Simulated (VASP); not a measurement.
# Lattice of KNi2S2 across functionals and dispersion corrections, part 3 of 7

Aim: relax KNi2S2 at several levels and hold each cell against experiment. The start is a cell from a database of measured crystal structures.

VASP 6.6.1, plane waves and PAW; the level of theory is named at each step.

So far. Step 2 (Magnetic order: ferromagnetic): The run ends ferromagnetic with a largest moment of 0.97 μB, and the mesh shows no gap. Step 3 (Magnetic order: antiferromagnetic within the cell): The energy lies +33.8 meV an atom from the first pattern. The run ends antiferromagnetic with a largest moment of 0.87 μB, and the mesh shows no gap.

## 4. Magnetic order: antiferromagnetic, q = (0, 0, 1/2)

Level of this step: LDA, DFT+U (Ni d 4 eV), spin-polarised from an antiferromagnetic start; plane waves and PAW (K_sv, Ni, S) (VASP).

System of this step: KNi2S2. Symmetry: I4/mmm, No. 139, tetragonal system. The conventional cell has a = 3.791 Å, b = 3.791 Å, c = 12.829 Å, α = 90.00°, β = 90.00°, γ = 90.00°. Nearest to K lie 8 S at 3.23 Å. Nearest to Ni lie 4 S at 2.36 Å. Nearest to S lie 4 Ni at 2.36 Å and 4 K at 3.23 Å. Farther neighbours and most contacts between anions are not listed.

Next, a pattern with opposite moments, which needs a doubled cell; q is given in the reciprocal vectors of the primitive cell.

File INCAR:

```
SYSTEM = KNi2S2
PREC = Accurate
ENCUT = 400
EDIFF = 1E-06
NELM = 100
ISMEAR = -1
SIGMA = 0.05
LREAL = .FALSE.
ALGO = Normal
GGA = CA
NBANDS = 56
ISPIN = 2
MAGMOM = 0 0 1 -1 1 -1 0 0 0 0
LDAU = .TRUE.
LDAUTYPE = 2
LDAUL = -1 2 -1
LDAUU = 0 4 0
LDAUJ = 0 0 0
LDAUPRINT = 1
LASPH = .TRUE.
LMAXMIX = 4
LORBIT = 11
LWAVE = .FALSE.
LCHARG = .FALSE.
KPAR = 8
ISIF = 2
```

File POSCAR:

```
KNi2S2
1.0
   -1.8955000000      1.8955000000      6.4145000000
    1.8955000000     -1.8955000000      6.4145000000
    3.7910000000      3.7910000000    -12.8290000000
K Ni S
2 4 4
Direct
    0.0000000000      0.0000000000      0.0000000000
    0.0000000000      0.0000000000      0.5000000000
    0.7500000000      0.2500000000      0.2500000000
    0.7500000000      0.2500000000      0.7500000000
    0.2500000000      0.7500000000      0.2500000000
    0.2500000000      0.7500000000      0.7500000000
    0.3600000000      0.3600000000      0.0000000000
    0.3600000000      0.3600000000      0.5000000000
    0.6400000000      0.6400000000      0.0000000000
    0.6400000000      0.6400000000      0.5000000000
```

File KPOINTS:

```
Automatic mesh
0
Gamma
6 6 6
0 0 0
```

Potentials, in the order of the species: K_sv, Ni and S (PBE family, release 64).

Started as:

```
$ mpirun -np 8 vasp_std
```

The program printed:

```text
[banner, memory and clock lines left out]
running    8 mpi-ranks, on    1 nodes
 distrk:  each k-point on    1 cores,    8 groups
 distr:  one band on    1 cores,    1 groups

 POSCAR found type information on POSCAR K NiS
 POSCAR found :  3 types and      10 ions
 [... a notice as in an earlier step ...]

 [... a notice as in an earlier step ...]

 LDA part: xc-table for (Slater(with rela. corr.)+CA(PZ))
 , standard interpolation
 POSCAR, INCAR and KPOINTS ok, starting setup
 FFT: planning ... GRIDC
 FFT: planning ... GRID_SOFT
 FFT: planning ... GRID
 WAVECAR not read
 entering main loop
       N       E                     dE             d eps       ncg     rms          rms(c)
DAV:   1     0.653401946948E+03    0.65340E+03   -0.30277E+04 11648   0.129E+03
DAV:   2     0.345584848734E+02   -0.61884E+03   -0.58699E+03 11784   0.346E+02
DAV:   3    -0.425821886719E+02   -0.77141E+02   -0.74581E+02 14800   0.137E+02
DAV:   4    -0.461340151520E+02   -0.35518E+01   -0.35068E+01 14704   0.282E+01
DAV:   5    -0.463421027035E+02   -0.20809E+00   -0.20788E+00 20464   0.593E+00    0.213E+01
DAV:   6    -0.480738963464E+02   -0.17318E+01   -0.42441E+01 14984   0.786E+01    0.257E+01
DAV:   7    -0.434562389724E+02    0.46177E+01   -0.14845E+01 14088   0.602E+01    0.741E+00
DAV:   8    -0.438149482841E+02   -0.35871E+00   -0.27913E+00 16616   0.106E+01    0.585E+00
DAV:   9    -0.437844460407E+02    0.30502E-01   -0.26342E-01 17792   0.606E+00    0.256E+00
DAV:  10    -0.437729424334E+02    0.11504E-01   -0.17801E-01 17712   0.451E+00    0.109E+00
DAV:  11    -0.437930391652E+02   -0.20097E-01   -0.84798E-02 16704   0.146E+00    0.597E-01
DAV:  12    -0.438022579685E+02   -0.92188E-02   -0.12051E-02 17088   0.108E+00    0.450E-01
DAV:  13    -0.438092237166E+02   -0.69657E-02   -0.12045E-02 17720   0.879E-01    0.486E-01
DAV:  14    -0.438110285906E+02   -0.18049E-02   -0.30739E-03 15312   0.306E-01    0.488E-01
DAV:  15    -0.438062467409E+02    0.47818E-02   -0.48905E-03 18168   0.744E-01    0.471E-01
DAV:  16    -0.437823549723E+02    0.23892E-01   -0.10244E-01 18656   0.341E+00    0.530E-01
DAV:  17    -0.437694445063E+02    0.12910E-01   -0.55273E-02 17824   0.214E+00    0.602E-01
DAV:  18    -0.438061596449E+02   -0.36715E-01   -0.15957E-01 17464   0.612E+00    0.560E-01
DAV:  19    -0.439453520455E+02   -0.13919E+00   -0.20548E+00 17864   0.108E+01    0.160E+00
DAV:  20    -0.439970259763E+02   -0.51674E-01   -0.24149E-01 16152   0.291E+00    0.132E+00
DAV:  21    -0.439891073276E+02    0.79186E-02   -0.22667E-02 15408   0.188E+00    0.128E+00
DAV:  22    -0.439840039668E+02    0.51034E-02   -0.59645E-03 17488   0.716E-01    0.126E+00
DAV:  23    -0.440014505048E+02   -0.17447E-01   -0.53138E-03 17160   0.106E+00    0.110E+00
DAV:  24    -0.439966324117E+02    0.48181E-02   -0.86393E-03 17776   0.155E+00    0.944E-01
DAV:  25    -0.440183310311E+02   -0.21699E-01   -0.15473E-02 17504   0.197E+00    0.680E-01
DAV:  26    -0.440191191671E+02   -0.78814E-03   -0.11700E-02 15992   0.871E-01    0.460E-01
DAV:  27    -0.440067472974E+02    0.12372E-01   -0.10991E-02 16760   0.189E+00    0.583E-01
DAV:  28    -0.440124214357E+02   -0.56741E-02   -0.20777E-03 15696   0.566E-01    0.432E-01
DAV:  29    -0.440195864940E+02   -0.71651E-02   -0.70122E-03 18400   0.139E+00    0.191E-01
DAV:  30    -0.440195539951E+02    0.32499E-04   -0.22216E-03 13176   0.342E-01    0.184E-01
DAV:  31    -0.440187394766E+02    0.81452E-03   -0.35438E-04 18872   0.280E-01    0.208E-01
DAV:  32    -0.440196042924E+02   -0.86482E-03   -0.30117E-04 17168   0.359E-01    0.113E-01
DAV:  33    -0.440198691914E+02   -0.26490E-03   -0.60928E-04 17616   0.316E-01    0.529E-02
DAV:  34    -0.440198903840E+02   -0.21193E-04   -0.27015E-04 13192   0.850E-02    0.277E-02
DAV:  35    -0.440198903701E+02    0.13918E-07   -0.76908E-06 16688   0.166E-02
   1 F= -.44019890E+02 E0= -.43994060E+02  d E =-.516617E-01  mag=    -0.0000
```

It took 9.3 min on 8 MPI ranks of Intel Xeon Platinum 8488C (Sapphire Rapids), shared host; peak memory 6.4 GiB.

From OUTCAR (step 4):

```text
  LATTYP: Found a base centered orthorhombic cell.
 ALAT       =     5.3612836150
 B/A-ratio  =     2.3928970973
 C/A-ratio  =     1.0000000000

 Subroutine GETGRP returns: Found  8 space group operations
 (whereof  8 operations were pure point group operations)

The static configuration has the point symmetry D_2h.

 Found     52 irreducible k-points:

   k-points           NKPTS =     52   k-points in BZ     NKDIM =     52   number of bands    NBANDS=     56

   dimension x,y,z NGX =    48 NGY =   48 NGZ =   96
   dimension x,y,z NGXF=    96 NGYF=   96 NGZF=  192

   ENCUT  =  400.0 eV  29.40 Ry    5.42 a.u.  11.34 11.34 22.67*2*pi/ulx,y,z

   NELECT =      82.0000    total number of electrons

atom =   3  type =  2  l = 2

 onsite density matrix

spin component  1

  0.9441 -0.0000  0.0024  0.0000  0.0000
 -0.0000  0.9451 -0.0000  0.0181 -0.0000
  0.0024 -0.0000  0.9422 -0.0000 -0.0000
  0.0000  0.0181 -0.0000  0.9451  0.0000
  0.0000 -0.0000 -0.0000  0.0000  0.9335

spin component  2

  0.9192  0.0000 -0.0156  0.0000 -0.0000
  0.0000  0.5201 -0.0000 -0.2979  0.0000
 -0.0156 -0.0000  0.9405 -0.0000  0.0000
  0.0000 -0.2979 -0.0000  0.5201  0.0000
 -0.0000  0.0000  0.0000  0.0000  0.9025

 occupancies and eigenvectors

  o =  0.2222  v =  0.0000  0.0000  0.0000  0.0000  0.0000  0.0000 -0.7071  0.0000 -0.7071 -0.0000      0.0000  0.0000  0.0000  0.0000  0.0000  0.0000  0.0000  0.0000  0.0000  0.0000
  o =  0.8180  v =  0.0000  0.0000  0.0000  0.0000  0.0000 -0.0000  0.7071 -0.0000 -0.7071 -0.0000      0.0000  0.0000  0.0000  0.0000  0.0000  0.0000  0.0000  0.0000  0.0000  0.0000
  o =  0.9025  v =  0.0000  0.0000  0.0000  0.0000  0.0000 -0.0000  0.0000 -0.0000 -0.0000  1.0000      0.0000  0.0000  0.0000  0.0000  0.0000  0.0000  0.0000  0.0000  0.0000  0.0000
  o =  0.9109  v =  0.0000  0.0000  0.0000  0.0000  0.0000 -0.8840 -0.0000 -0.4675  0.0000 -0.0000      0.0000  0.0000  0.0000  0.0000  0.0000  0.0000  0.0000  0.0000  0.0000  0.0000
  o =  0.9270  v = -0.0000 -0.7071  0.0000  0.7071 -0.0000  0.0000  0.0000  0.0000  0.0000  0.0000      0.0000  0.0000  0.0000  0.0000  0.0000  0.0000  0.0000  0.0000  0.0000  0.0000
  o =  0.9335  v = -0.0000 -0.0000  0.0000  0.0000  1.0000  0.0000  0.0000  0.0000  0.0000  0.0000      0.0000  0.0000  0.0000  0.0000  0.0000  0.0000  0.0000  0.0000  0.0000  0.0000
  o =  0.9405  v =  0.5637 -0.0000 -0.8260  0.0000  0.0000  0.0000  0.0000  0.0000  0.0000  0.0000      0.0000  0.0000  0.0000  0.0000  0.0000  0.0000  0.0000  0.0000  0.0000  0.0000
  o =  0.9458  v = -0.8260  0.0000 -0.5637  0.0000  0.0000  0.0000  0.0000  0.0000  0.0000  0.0000      0.0000  0.0000  0.0000  0.0000  0.0000  0.0000  0.0000  0.0000  0.0000  0.0000
  o =  0.9488  v =  0.0000  0.0000  0.0000  0.0000  0.0000 -0.4675  0.0000  0.8840 -0.0000  0.0000      0.0000  0.0000  0.0000  0.0000  0.0000  0.0000  0.0000  0.0000  0.0000  0.0000
  o =  0.9632  v =  0.0000  0.7071  0.0000  0.7071 -0.0000  0.0000  0.0000  0.0000  0.0000  0.0000      0.0000  0.0000  0.0000  0.0000  0.0000  0.0000  0.0000  0.0000  0.0000  0.0000

atom =   4  type =  2  l = 2

 onsite density matrix

spin component  1

  0.9192  0.0000 -0.0156 -0.0000  0.0000
  0.0000  0.5201 -0.0000 -0.2979  0.0000
 -0.0156 -0.0000  0.9405 -0.0000 -0.0000
 -0.0000 -0.2979 -0.0000  0.5201 -0.0000
  0.0000  0.0000 -0.0000 -0.0000  0.9025

spin component  2

  0.9441  0.0000  0.0024 -0.0000 -0.0000
  0.0000  0.9451 -0.0000  0.0181 -0.0000
  0.0024 -0.0000  0.9422 -0.0000  0.0000
 -0.0000  0.0181 -0.0000  0.9451 -0.0000
 -0.0000 -0.0000  0.0000 -0.0000  0.9335

 occupancies and eigenvectors

  o =  0.2222  v =  0.0000 -0.7071  0.0000 -0.7071 -0.0000  0.0000  0.0000  0.0000  0.0000  0.0000      0.0000  0.0000  0.0000  0.0000  0.0000  0.0000  0.0000  0.0000  0.0000  0.0000
  o =  0.8180  v =  0.0000  0.7071  0.0000 -0.7071  0.0000  0.0000  0.0000  0.0000  0.0000  0.0000      0.0000  0.0000  0.0000  0.0000  0.0000  0.0000  0.0000  0.0000  0.0000  0.0000
  o =  0.9025  v =  0.0000 -0.0000  0.0000  0.0000  1.0000  0.0000  0.0000  0.0000  0.0000  0.0000      0.0000  0.0000  0.0000  0.0000  0.0000  0.0000  0.0000  0.0000  0.0000  0.0000
  o =  0.9109  v = -0.8840  0.0000 -0.4675 -0.0000  0.0000  0.0000  0.0000  0.0000  0.0000  0.0000      0.0000  0.0000  0.0000  0.0000  0.0000  0.0000  0.0000  0.0000  0.0000  0.0000
  o =  0.9270  v =  0.0000  0.0000  0.0000  0.0000  0.0000 -0.0000  0.7071  0.0000 -0.7071 -0.0000      0.0000  0.0000  0.0000  0.0000  0.0000  0.0000  0.0000  0.0000  0.0000  0.0000
  o =  0.9335  v =  0.0000  0.0000  0.0000  0.0000  0.0000  0.0000  0.0000 -0.0000 -0.0000  1.0000      0.0000  0.0000  0.0000  0.0000  0.0000  0.0000  0.0000  0.0000  0.0000  0.0000
  o =  0.9405  v =  0.0000  0.0000  0.0000  0.0000  0.0000 -0.5637 -0.0000  0.8260  0.0000  0.0000      0.0000  0.0000  0.0000  0.0000  0.0000  0.0000  0.0000  0.0000  0.0000  0.0000
  o =  0.9458  v =  0.0000  0.0000  0.0000  0.0000  0.0000 -0.8260 -0.0000 -0.5637 -0.0000 -0.0000      0.0000  0.0000  0.0000  0.0000  0.0000  0.0000  0.0000  0.0000  0.0000  0.0000
  o =  0.9488  v = -0.4675  0.0000  0.8840  0.0000 -0.0000  0.0000  0.0000  0.0000  0.0000  0.0000      0.0000  0.0000  0.0000  0.0000  0.0000  0.0000  0.0000  0.0000  0.0000  0.0000
[...]
o =  0.9109  v = -0.8840  0.0000 -0.4675  0.0000  0.0000  0.0000  0.0000  0.0000  0.0000  0.0000      0.0000  0.0000  0.0000  0.0000  0.0000  0.0000  0.0000  0.0000  0.0000  0.0000
  o =  0.9270  v =  0.0000  0.0000  0.0000  0.0000  0.0000 -0.0000  0.7071  0.0000 -0.7071 -0.0000      0.0000  0.0000  0.0000  0.0000  0.0000  0.0000  0.0000  0.0000  0.0000  0.0000
  o =  0.9335  v =  0.0000  0.0000  0.0000  0.0000  0.0000  0.0000  0.0000 -0.0000 -0.0000  1.0000      0.0000  0.0000  0.0000  0.0000  0.0000  0.0000  0.0000  0.0000  0.0000  0.0000
  o =  0.9405  v =  0.0000  0.0000  0.0000  0.0000  0.0000 -0.5637 -0.0000  0.8260  0.0000  0.0000      0.0000  0.0000  0.0000  0.0000  0.0000  0.0000  0.0000  0.0000  0.0000  0.0000
  o =  0.9458  v =  0.0000  0.0000  0.0000  0.0000  0.0000 -0.8260 -0.0000 -0.5637 -0.0000 -0.0000      0.0000  0.0000  0.0000  0.0000  0.0000  0.0000  0.0000  0.0000  0.0000  0.0000
  o =  0.9488  v = -0.4675  0.0000  0.8840 -0.0000 -0.0000  0.0000  0.0000  0.0000  0.0000  0.0000      0.0000  0.0000  0.0000  0.0000  0.0000  0.0000  0.0000  0.0000  0.0000  0.0000
  o =  0.9632  v =  0.0000  0.0000  0.0000  0.0000  0.0000 -0.0000  0.7071 -0.0000  0.7071  0.0000      0.0000  0.0000  0.0000  0.0000  0.0000  0.0000  0.0000  0.0000  0.0000  0.0000

 E-fermi :   4.1987

 spin component 1
 k-point     1 :       0.0000    0.0000    0.0000
  band No.  band energies     occupation
    ...
     36       2.8564      1.00000
     37       2.9004      1.00000
     38       3.0185      1.00000
     39       3.2902      1.00000
     40       3.6727      0.99997
     41       4.5435      0.00101
     42       4.5473      0.00094
     43       4.7737      0.00001
     44       5.8366      0.00000
     45       6.3140      0.00000
    ...

 k-point     2 :       0.1667    0.0000   -0.0000
  band No.  band energies     occupation
    ...
     36       3.0036      1.00000
     37       3.0568      1.00000
     38       3.2612      1.00000
     39       3.3499      1.00000
     40       3.5551      1.00000
     41       4.3230      0.07687
     42       4.4484      0.00673
     43       4.7983      0.00001
     44       5.6357      0.00000
     45       7.1082      0.00000
    ...

 k-point     3 :       0.3333    0.0000   -0.0000
  band No.  band energies     occupation
    ...
     37       3.3164      1.00000
     38       3.5388      1.00000
     39       3.6510      0.99998
     40       3.7703      0.99981
     41       4.1786      0.59918
     42       4.2294      0.35111
     43       5.2127      0.00000
     44       5.4814      0.00000
     45       7.9892      0.00000
     46       8.2091      0.00000
    ...

 k-point     4 :       0.5000    0.0000    0.0000
  band No.  band energies     occupation
    ...
     36       2.9069      1.00000
     37       3.6471      0.99998
     38       3.6471      0.99998
     39       3.8320      0.99935
     40       3.8320      0.99935
     41       4.2835      0.15510
     42       4.2835      0.15510
     43       5.4672      0.00000
     44       5.4672      0.00000
     45       7.7903      0.00000
    ...

  Total       -9.2974476     -9.2974476     -8.4219191      1.2099390      0.0000000      0.0000000
  in kB      -80.7930394    -80.7930394    -73.1848645     10.5141384      0.0000000      0.0000000
  external PRESSURE =     -78.2569811 kB  Pullay stress =       0.0000000 kB

  energy-cutoff  :      400.00
  volume of cell :      184.37
      direct lattice vectors                 reciprocal lattice vectors
    -1.895500000  1.895500000  6.414500000     0.000000000  0.263782643  0.077948398
     1.895500000 -1.895500000  6.414500000     0.263782643  0.000000000  0.077948398
     3.791000000  3.791000000-12.829000000     0.131891322  0.131891322  0.000000000

 POSITION                                       TOTAL-FORCE (eV/Angst)
 -----------------------------------------------------------------------------------
      0.00000      0.00000      0.00000        -0.000000     -0.000000      0.000000
      1.89550      1.89550     -6.41450        -0.000000     -0.000000      0.000000
      0.00000      1.89550      3.20725        -0.000000     -0.000000      0.000000
      1.89550      3.79100     -3.20725        -0.000000     -0.000000      0.000000
      1.89550      0.00000      3.20725        -0.000000     -0.000000      0.000000
      3.79100      1.89550     -3.20725        -0.000000     -0.000000      0.000000
      0.00000      0.00000      4.61844         0.000000      0.000000     -1.353788
      1.89550      1.89550     -1.79606        -0.000000     -0.000000     -1.353788
      0.00000      0.00000      8.21056        -0.000000     -0.000000      1.353788
      1.89550      1.89550      1.79606         0.000000      0.000000      1.353788
 -----------------------------------------------------------------------------------
    total drift:                               -0.000000      0.000000      0.000000

  FREE ENERGIE OF THE ION-ELECTRON SYSTEM (eV)
  ---------------------------------------------------
  free  energy   TOTEN  =       -44.0198903701 eV

  energy  without entropy=      -43.9682286589  energy(sigma->0) =      -43.99405951

 total charge
# of ion       s       p       d       tot
------------------------------------------
    1        1.956   5.514   0.041   7.511
    2        1.956   5.514   0.041   7.511
    3        0.380   0.417   8.483   9.279
    4        0.380   0.417   8.483   9.279
    5        0.380   0.417   8.483   9.279
    6        0.380   0.417   8.483   9.279
    7        1.317   2.322   0.000   3.639
    8        1.317   2.322   0.000   3.639
    9        1.317   2.322   0.000   3.639
   10        1.317   2.322   0.000   3.639
--------------------------------------------------
tot         10.697  21.985  34.012  66.694

 magnetization (x)
# of ion       s       p       d       tot
------------------------------------------
    1        0.000   0.000   0.000   0.000
    2        0.000   0.000   0.000   0.000
    3        0.003   0.014   0.908   0.925
    4       -0.003  -0.014  -0.908  -0.925
    5        0.003   0.014   0.908   0.925
    6       -0.003  -0.014  -0.908  -0.925
    7        0.000   0.000   0.000   0.000
    8        0.000   0.000   0.000   0.000
    9        0.000   0.000   0.000   0.000
   10        0.000   0.000   0.000   0.000
--------------------------------------------------
tot          0.000   0.000  -0.000  -0.000

[... 6 further parts left out ...]
```

At this level the cell is under a tension of 7.8 GPa, so at these settings it is away from equilibrium.

This step gave:

* SCF cycles: 35
* electrons: 82
* bands: 56
* irreducible k-points: 52
* symmetry operations: 8
* free energy (TOTEN): -44.02 eV
* energy at zero smearing: -43.99 eV
* Fermi energy: 4.199 eV
* pressure: -7.826 GPa

Spin moment in the PAW sphere by atom:

```csv
atom,spin moment in the PAW sphere (μB)
K1,0.000
K2,0.000
Ni3,0.925
Ni4,-0.925
Ni5,0.925
Ni6,-0.925
S7,0.000
S8,0.000
S9,0.000
S10,0.000
```

Force by atom:

```csv
atom,x (eV/Å),y (eV/Å),z (eV/Å),size
K1,0.00,0.00,0.00,0.00
K2,0.00,0.00,0.00,0.00
Ni3,0.00,0.00,0.00,0.00
Ni4,0.00,0.00,0.00,0.00
Ni5,0.00,0.00,0.00,0.00
Ni6,0.00,0.00,0.00,0.00
S7,0.00,0.00,-1.35,1.35
S8,0.00,0.00,-1.35,1.35
S9,0.00,0.00,1.35,1.35
S10,0.00,0.00,1.35,1.35
```

The energy lies +7.3 meV an atom from the first pattern. The run ends antiferromagnetic with a largest moment of 0.93 μB, and the mesh shows no gap.

(Continued in part 4 of 7.)

[Lines on the potential files, build, host, timing and source positions are cut from VASP's logs without a mark.]

[Logs are printed without paths, hosts, clocks, repeated set-up lines and the standing remarks that a program may print on its own settings, such as how far it seeks lower states.]

[Hosts, paths, dates, database ids (printed as entryN), source tags and the programs' standing remarks are cut or masked in the printed files.]

[A measured line is paired with the nearest computed mode of its activity, which favours agreement.]

[In band tables of VASP the shares of atoms and orbitals are scaled to a sum of 1 inside the atoms' spheres.]
